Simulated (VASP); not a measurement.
The system is BeNi.

```
CELL_PARAMETERS angstrom
2.58700 0.00000 0.00000
0.00000 2.58700 0.00000
0.00000 0.00000 2.58700
ATOMIC_POSITIONS crystal
Be 0.00000 0.00000 0.00000
Ni 0.50000 0.50000 0.50000
```

The cell comes from a database or a generator and needn't be the stable form of this composition.

| Item | Value |
| --- | --- |
| Program | VASP 6.6.1 |
| Task | relaxation of cell and atoms |
| Functional | PBE |
| Potentials or basis | VASP PAW PBE potentials, release 64 (Be, Ni) |
| Cutoff | 600 eV |
| k mesh | 16 × 16 × 16 |
| Occupations | gaussian, width 0.1 eV |
| Spin | no spin polarisation |

At the start: pressure 5.4 GPa; volume 8.66 Å³/atom.

Question: Where does the relaxation end?

Answer: Over 3 steps the energy falls by 4.1 meV/atom and the volume is 8.90 Å³/atom (+2.8 %); space group Pm-3m (No. 221, to 0.05 Å).

Step by step:
| step | energy change (eV) | largest force (eV/Å) | pressure (GPa) | volume (Å³) |
| --- | --- | --- | --- | --- |
| 1 | 0.0000 | 0.0000 | 5.42 | 17.31 |
| 2 | -0.0061 | 0.0000 | -2.47 | 18.06 |
| 3 | -0.0081 | 0.0000 | 0.02 | 17.81 |

Final structure:
```xyz
2
Lattice="2.6113 0.0000 0.0000 0.0000 2.6113 0.0000 0.0000 0.0000 2.6113" Properties=species:S:1:pos:R:3 pbc="T T T"
Be    0.0000    0.0000    0.0000
Ni    1.3056    1.3056    1.3056
```

Timing: the PBE cell relaxation behind this (2 atoms in its input) took 38 s (wall time) on one MPI rank of Intel Xeon Platinum 8488C (Sapphire Rapids). Command: `mpirun -np 1 vasp_std > vasp.out`. The host was shared, so the time is rough.
